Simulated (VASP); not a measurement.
# ScSi2 (P3m1) in VASP: single point with PBEsol

Aim: the single point of ScSi2 with PBEsol.

All numbers are computed with VASP 6.6.1; they aren't measurements. Logs are shortened: lines on timing, memory, paths and dates and some standing lists are left out, and cuts for length are marked.

## Step 1: The cell of the first run

Symmetry: P3m1, No. 156, trigonal system. The conventional cell has a = 3.723 Å, b = 3.723 Å, c = 4.285 Å, α = 90.00°, β = 90.00°, γ = 120.00°. Sc (site symmetry 3m) has 9 Si at 2.60 to 3.24 Å within 3.4 Å. Within 2.9 Å of Si (site symmetry 3m) lie 3 Si at 2.19 Å and 3 Sc at 2.60 Å. Within 2.9 Å of Si (site symmetry 3m) lie 3 Si at 2.19 Å and 3 Sc at 2.85 Å.

## Step 2: Single point, PBEsol (strained and its atoms moved)

Input file INCAR:

```
  ALGO = Normal
  EDIFF = 1E-6
  ENCUT = 520
  GGA = PS
  ISIF = 2
  ISMEAR = 0
  LASPH = T
  LCHARG = T
  LELF = T
  LREAL = F
  LVHAR = T
  LWAVE = F
  NBANDS = 16
  NELM = 100
  PREC = Accurate
  SIGMA = 0.1
```

Input file KPOINTS:

```
k-points
0
Gamma
  12 12 8
```

Input file POSCAR:

```
ScSi2
1.0
    3.7231336884      0.0000000000      0.0000000000
   -1.8615668442      3.2243283558      0.0000000000
    0.0000000000      0.0000000000      4.2850575000
Sc Si
1 2
Direct
    0.0000000000      0.0000000000      0.0740082814
    0.3333333333      0.6666666667      0.4166092173
    0.6666666667      0.3333333333      0.5093825013
```

Potentials or basis: VASP PAW PBE potentials, release 64 (Sc_sv, Si).

Started as:

```sh
$ cat potpaw_PBE.64/Sc_sv/POTCAR potpaw_PBE.64/Si/POTCAR > POTCAR
$ mpirun -np 1 vasp_std > vasp.out
```

OUTCAR:

```text
EDIFF = 1E-6
   ENCUT = 520
   GGA = PS
   ISIF = 2
   ISMEAR = 0
   LASPH = T
   LREAL = F
   NELM = 100
   PREC = Accurate

 ion  position               nearest neighbor table
   1  0.000  0.000  0.074-   2 2.60   2 2.60   2 2.60   3 2.85   3 2.85   3 2.85   3 3.24   3 3.24
                             3 3.24
   2  0.333  0.667  0.417-   3 2.19   3 2.19   3 2.19   1 2.60   1 2.60   1 2.60
   3  0.667  0.333  0.509-   2 2.19   2 2.19   2 2.19   1 2.85   1 2.85   1 2.85   1 3.24   1 3.24
                             1 3.24

  LATTYP: Found a hexagonal cell.
 ALAT       =     3.7231336884
 C/A-ratio  =     1.1509276482

  Lattice vectors:

 A1 = (   3.7231336884,   0.0000000000,   0.0000000000)
 A2 = (  -1.8615668442,   3.2243283558,   0.0000000000)
 A3 = (   0.0000000000,   0.0000000000,   4.2850575000)

Analysis of symmetry for initial positions (statically):
=====================================================================
 Subroutine PRICEL returns:
 Original cell was already a primitive cell.

 Routine SETGRP: Setting up the symmetry group for a
 hexagonal supercell.

 Subroutine GETGRP returns: Found  6 space group operations
 (whereof  6 operations were pure point group operations)
 out of a pool of 24 trial point group operations.

The static configuration has the point symmetry C_3v.

Analysis of symmetry for dynamics (positions and initial velocities):
=====================================================================
 Subroutine PRICEL returns:
 Original cell was already a primitive cell.

 Routine SETGRP: Setting up the symmetry group for a
 hexagonal supercell.

 Subroutine GETGRP returns: Found  6 space group operations
 (whereof  6 operations were pure point group operations)
 out of a pool of 24 trial point group operations.

The dynamic configuration has the point symmetry C_3v.

 Subroutine INISYM returns: Found  6 space group operations
 (whereof  6 operations are pure point group operations),
 and found     1 'primitive' translations

----------------------------------------------------------------------------------------

                                     Primitive cell

  volume of cell :      51.4404

  direct lattice vectors                    reciprocal lattice vectors
     3.723133688  0.000000000  0.000000000     0.268590946  0.155071055  0.000000000
    -1.861566844  3.224328356  0.000000000     0.000000000  0.310142110  0.000000000
     0.000000000  0.000000000  4.285057500     0.000000000  0.000000000  0.233369097

  length of vectors
     3.723133688  3.723133688  4.285057500     0.310142110  0.310142110  0.233369097

  position of ions in fractional coordinates (direct lattice)
     0.000000000  0.000000000  0.074008281
     0.333333333  0.666666667  0.416609217
     0.666666667  0.333333333  0.509382501

  ion indices of the primitive-cell ions
   primitive index   ion index
                 1           1
                 2           2
                 3           3

----------------------------------------------------------------------------------------

 KPOINTS: k-points

Automatic generation of k-mesh.
 Grid dimensions read from file:
 generate k-points for:   12   12    8

 Generating k-lattice:

  Cartesian coordinates                     Fractional coordinates (reciprocal lattice)
     0.022382579  0.012922588  0.000000000     0.083333333  0.000000000  0.000000000
     0.000000000  0.025845176  0.000000000     0.000000000  0.083333333  0.000000000
     0.000000000  0.000000000  0.029171137     0.000000000  0.000000000  0.125000000

  Length of vectors
     0.025845176  0.025845176  0.029171137

  Shift w.r.t. Gamma in fractional coordinates (k-lattice)
     0.000000000  0.000000000  0.000000000

 Subroutine IBZKPT returns following result:
 ===========================================

 Found    131 irreducible k-points:

 Following reciprocal coordinates:
            Coordinates               Weight
  0.000000  0.000000  0.000000      1.000000
  0.083333  0.000000  0.000000      6.000000
  0.166667  0.000000  0.000000      6.000000
  0.250000  0.000000  0.000000      6.000000
  0.333333  0.000000  0.000000      6.000000
  0.416667  0.000000  0.000000      6.000000
[... 16 lines left out ...]
  0.166667  0.000000  0.125000      6.000000
  0.000000  0.166667  0.125000      6.000000
 [... further k-points ...]
   k-points           NKPTS =    131   k-points in BZ     NKDIM =    131   number of bands    NBANDS=     16
   number of dos      NEDOS =    301   number of ions     NIONS =      3
   total plane-waves  NPLWV =  25088
   dimension x,y,z NGX =    28 NGY =   28 NGZ =   32
   dimension x,y,z NGXF=    56 NGYF=   56 NGZF=   64
   ions per type =               1   2
   NGX,Y,Z   is equivalent  to a cutoff of  12.50, 12.50, 12.41 a.u.
   NGXF,Y,Z  is equivalent  to a cutoff of  25.01, 25.01, 24.83 a.u.
 SYSTEM =  unknown system
   PREC   = accura    normal or accurate (medium, high low for compatibility)
   ISTART =      0    job   : 0-new  1-cont  2-samecut
   ICHARG =      2    charge: 1-file 2-atom 10-const
   ISPIN  =      1    spin polarized calculation?
   LNONCOLLINEAR =      F non collinear calculations
   LSORBIT =      F    spin-orbit coupling
   LASPH  =      T    aspherical Exc in radial PAW
   ENCUT  =  520.0 eV  38.22 Ry    6.18 a.u.   6.92  6.92  7.97*2*pi/ulx,y,z
   NELM   =    100;   NELMIN=  2; NELMDL= -5     # of ELM steps
   EDIFF  = 0.1E-05   stopping-criterion for ELM
   LREAL  =      F    real-space projection
   EDIFFG = 0.1E-04   stopping-criterion for IOM
   NSW    =      0    number of steps for IOM
   IBRION =     -1    ionic relax: 0-MD 1-quasi-New 2-CG
   NFREE  =      0    steps in history (QN), initial steepest desc. (CG)
   ISIF   =      2    stress and relaxation
   ISYM   =      2    0-nonsym 1-usesym 2-fastsym
   POTIM  = 0.5000    time-step for ionic-motion
   TEBEG  =    0.0;   TEEND  =   0.0 temperature during run
   PSTRESS=    0.0 pullay stress
   NELECT =      19.0000    total number of electrons
   NUPDOWN=      -1.0000    fix difference up-down
   EMIN   =  10.00;   EMAX   =-10.00  energy-range for DOS
   EFERMI =   0.00;   METHOD = LEGACY
   ISMEAR =     0;   SIGMA  =   0.10  broadening in eV -4-tet -1-fermi 0-gaus
   EFERMI_NEDOS =   21; number of points for ismear=-14 and -15
   IALGO  =     38    algorithm
   IMIX   =      4    mixing-type and parameters
     AMIX     =   0.40;   BMIX     =  1.00
     AMIX_MAG =   1.60;   BMIX_MAG =  1.00
  volume/ion in A,a.u.               =      17.15       115.71
  Fermi-wavevector in a.u.,A,eV,Ry     =   1.174603  2.219678 18.771859  1.379693
  Thomas-Fermi vector in A             =   2.310998
   LORBIT       =      0    0 simple, 1 ext, 2 COOP (PROOUT), +10 PAW based schemes
   GGA     = PS    functional components
   LHFCALC =     F    Hartree Fock is set to
   AEXX    =    0.0000 exact exchange contribution
   IVDW    =     0    specifies the selected vdW correction
   LEPSILON=     F    determine dielectric tensor
   LRPA    =     F    only Hartree local field effects (RPA)
 non-spin polarized calculation
 Gauss-broadening in eV      SIGMA  =   0.10
  energy-cutoff  :      520.00
  volume of cell :       51.44
 maximum number of plane-waves:      1402
   NGX = 13   NGY = 13   NGZ = 15

 number of electron      18.9999997 magnetization

 Free energy of the ion-electron system (eV)
  ---------------------------------------------------
  ext. energy  EPLUGINS =         0.00000000
  ---------------------------------------------------
  free energy    TOTEN  =       -18.25419562 eV

  energy without entropy =      -18.24028926  energy(sigma->0) =      -18.24724244

 E-fermi :   7.6140     XC(G=0): -10.6715

 val. band max:        7.6121156557   @ k =   0.0000   0.3333   0.1250
 cond. band min:       7.6148599557   @ k =   0.4167   0.0000   0.0000
 fundamental gap:      0.0027443000
 Fermi energy:         7.6140193208

 k-point     1 :       0.0000    0.0000    0.0000
  band No.  band energies     occupation
      1     -41.8879      2.00000
      2     -20.7208      2.00000
      3     -20.6020      2.00000
      4     -20.6020      2.00000
      5      -5.4615      2.00000
      6       3.3406      2.00000
[... 8 lines left out ...]
     15      10.3751      0.00000
     16      10.6992      0.00000

 k-point     2 :       0.0833    0.0000    0.0000
  band No.  band energies     occupation
      1     -41.8873      2.00000
      2     -20.7197      2.00000
      3     -20.6093      2.00000
      4     -20.6037      2.00000
      5      -5.3677      2.00000
      6       3.3721      2.00000
[... 8 lines left out ...]
     15      10.0904      0.00000
     16      10.9180      0.00000

 k-point     3 :       0.1667    0.0000    0.0000
  band No.  band energies     occupation
      1     -41.8857      2.00000
      2     -20.7165      2.00000
      3     -20.6290      2.00000
      4     -20.6084      2.00000
      5      -5.0890      2.00000
      6       2.7604      2.00000
[... 8 lines left out ...]
     15      10.6810      0.00000
     16      11.5530      0.00000

 k-point     4 :       0.2500    0.0000    0.0000
  band No.  band energies     occupation
      1     -41.8836      2.00000
      2     -20.7122      2.00000
      3     -20.6558      2.00000
      4     -20.6147      2.00000
      5      -4.6344      2.00000
      6       1.4945      2.00000
[... 8 lines left out ...]
     15      11.6194      0.00000
     16      12.5425      0.00000
[... 324 lines left out ...]
 k-point    22 :       0.0000    0.0833    0.1250
  band No.  band energies     occupation
      1     -41.8872      2.00000
      2     -20.7230      2.00000
      3     -20.6091      2.00000
      4     -20.6035      2.00000
      5      -5.3040      2.00000
      6       2.8475      2.00000
[... 8 lines left out ...]
     15      10.2938      0.00000
     16      11.1014      0.00000

 k-point    23 :       0.1667    0.0000    0.1250
  band No.  band energies     occupation
      1     -41.8856      2.00000
      2     -20.7196      2.00000
      3     -20.6287      2.00000
      4     -20.6082      2.00000
      5      -5.0294      2.00000
      6       2.6781      2.00000
[... 8 lines left out ...]
     15      10.8321      0.00000
     16      11.7486      0.00000

 k-point    24 :       0.0000    0.1667    0.1250
  band No.  band energies     occupation
      1     -41.8856      2.00000
      2     -20.7196      2.00000
      3     -20.6287      2.00000
      4     -20.6082      2.00000
      5      -5.0301      2.00000
      6       2.7947      2.00000
[... 8 lines left out ...]
     15      10.7793      0.00000
     16      11.5174      0.00000

 [... further k-points ...]

------------------------ aborting loop because EDIFF is reached ----------------------------------------

  FORCE on cell =-STRESS in cart. coord.  units (eV):
  Direction    XX          YY          ZZ          XY          YZ          ZX
  --------------------------------------------------------------------------------------
  -------------------------------------------------------------------------------------
  Total        6.2886685      6.2886685     -1.0012196      0.0000000      0.0000000      0.0000000
  in kB      195.8685629    195.8685629    -31.1842561      0.0000000      0.0000000      0.0000000
  external PRESSURE =     120.1842899 kB  Pullay stress =       0.0000000 kB

 VOLUME and BASIS-vectors are now :
 -----------------------------------------------------------------------------
  energy-cutoff  :      520.00
  volume of cell :       51.44
      direct lattice vectors                 reciprocal lattice vectors
     3.723133688  0.000000000  0.000000000     0.268590946  0.155071055  0.000000000
    -1.861566844  3.224328356  0.000000000     0.000000000  0.310142110  0.000000000
     0.000000000  0.000000000  4.285057500     0.000000000  0.000000000  0.233369097

 POSITION                                       TOTAL-FORCE (eV/Angst)
 -----------------------------------------------------------------------------------
      0.00000      0.00000      0.31713        -0.000000      0.000000     -2.571796
     -0.00000      2.14955      1.78519        -0.000000     -0.000000      0.556152
      1.86157      1.07478      2.18273         0.000000      0.000000      2.015644
 -----------------------------------------------------------------------------------
    total drift:                                0.000000      0.000000     -0.000577

  FREE ENERGIE OF THE ION-ELECTRON SYSTEM (eV)
  ---------------------------------------------------
  free  energy   TOTEN  =       -18.2541956200 eV

  energy  without entropy=      -18.2402892591  energy(sigma->0) =      -18.24724244
```

Wall time 45 s (1 thread of Intel Xeon 6975P-C (Granite Rapids), shared host); peak memory 0.24 GiB.

Results:

| Item | Value |
| --- | --- |
| Free energy | -18.2542 eV |
| Pressure | 12.0 GPa |
| Largest force | 2.572 eV/Å |
| Band gap on the k mesh | zero (an odd number of electrons rules out a gap without spin polarisation) |

Forces in eV/Å, atoms in the order of the input:
```
Sc   0.000  0.000 -2.572
Si   0.000  0.000  0.556
Si   0.000  0.000  2.016
```

Levels at points of the mesh, in eV from the Fermi level:
| k point | band 6 | band 7 | band 8 | band 9 | band 10 | band 11 | band 12 | band 13 |
| --- | --- | --- | --- | --- | --- | --- | --- | --- |
| (0.00, 0.00, 0.00) | -4.27 | -3.06 | -3.06 | -1.71 | 0.19 | 0.19 | 1.27 | 2.26 |
| (0.50, 0.00, 0.00) | -9.11 | -4.20 | -2.99 | -2.30 | 0.04 | 1.16 | 1.38 | 1.86 |
| (0.00, 0.00, 0.50) | -6.75 | -2.65 | -2.65 | -0.68 | -0.68 | 0.86 | 1.04 | 1.04 |
| (0.50, 0.00, 0.50) | -8.59 | -4.44 | -3.80 | -3.35 | -0.32 | 1.87 | 2.27 | 2.31 |

Caveat: the cell differs from its parent crystal (strained and its atoms moved); the cell stands under pressure; the PAW data sets were made with another functional, which shifts forces and pressure a little.
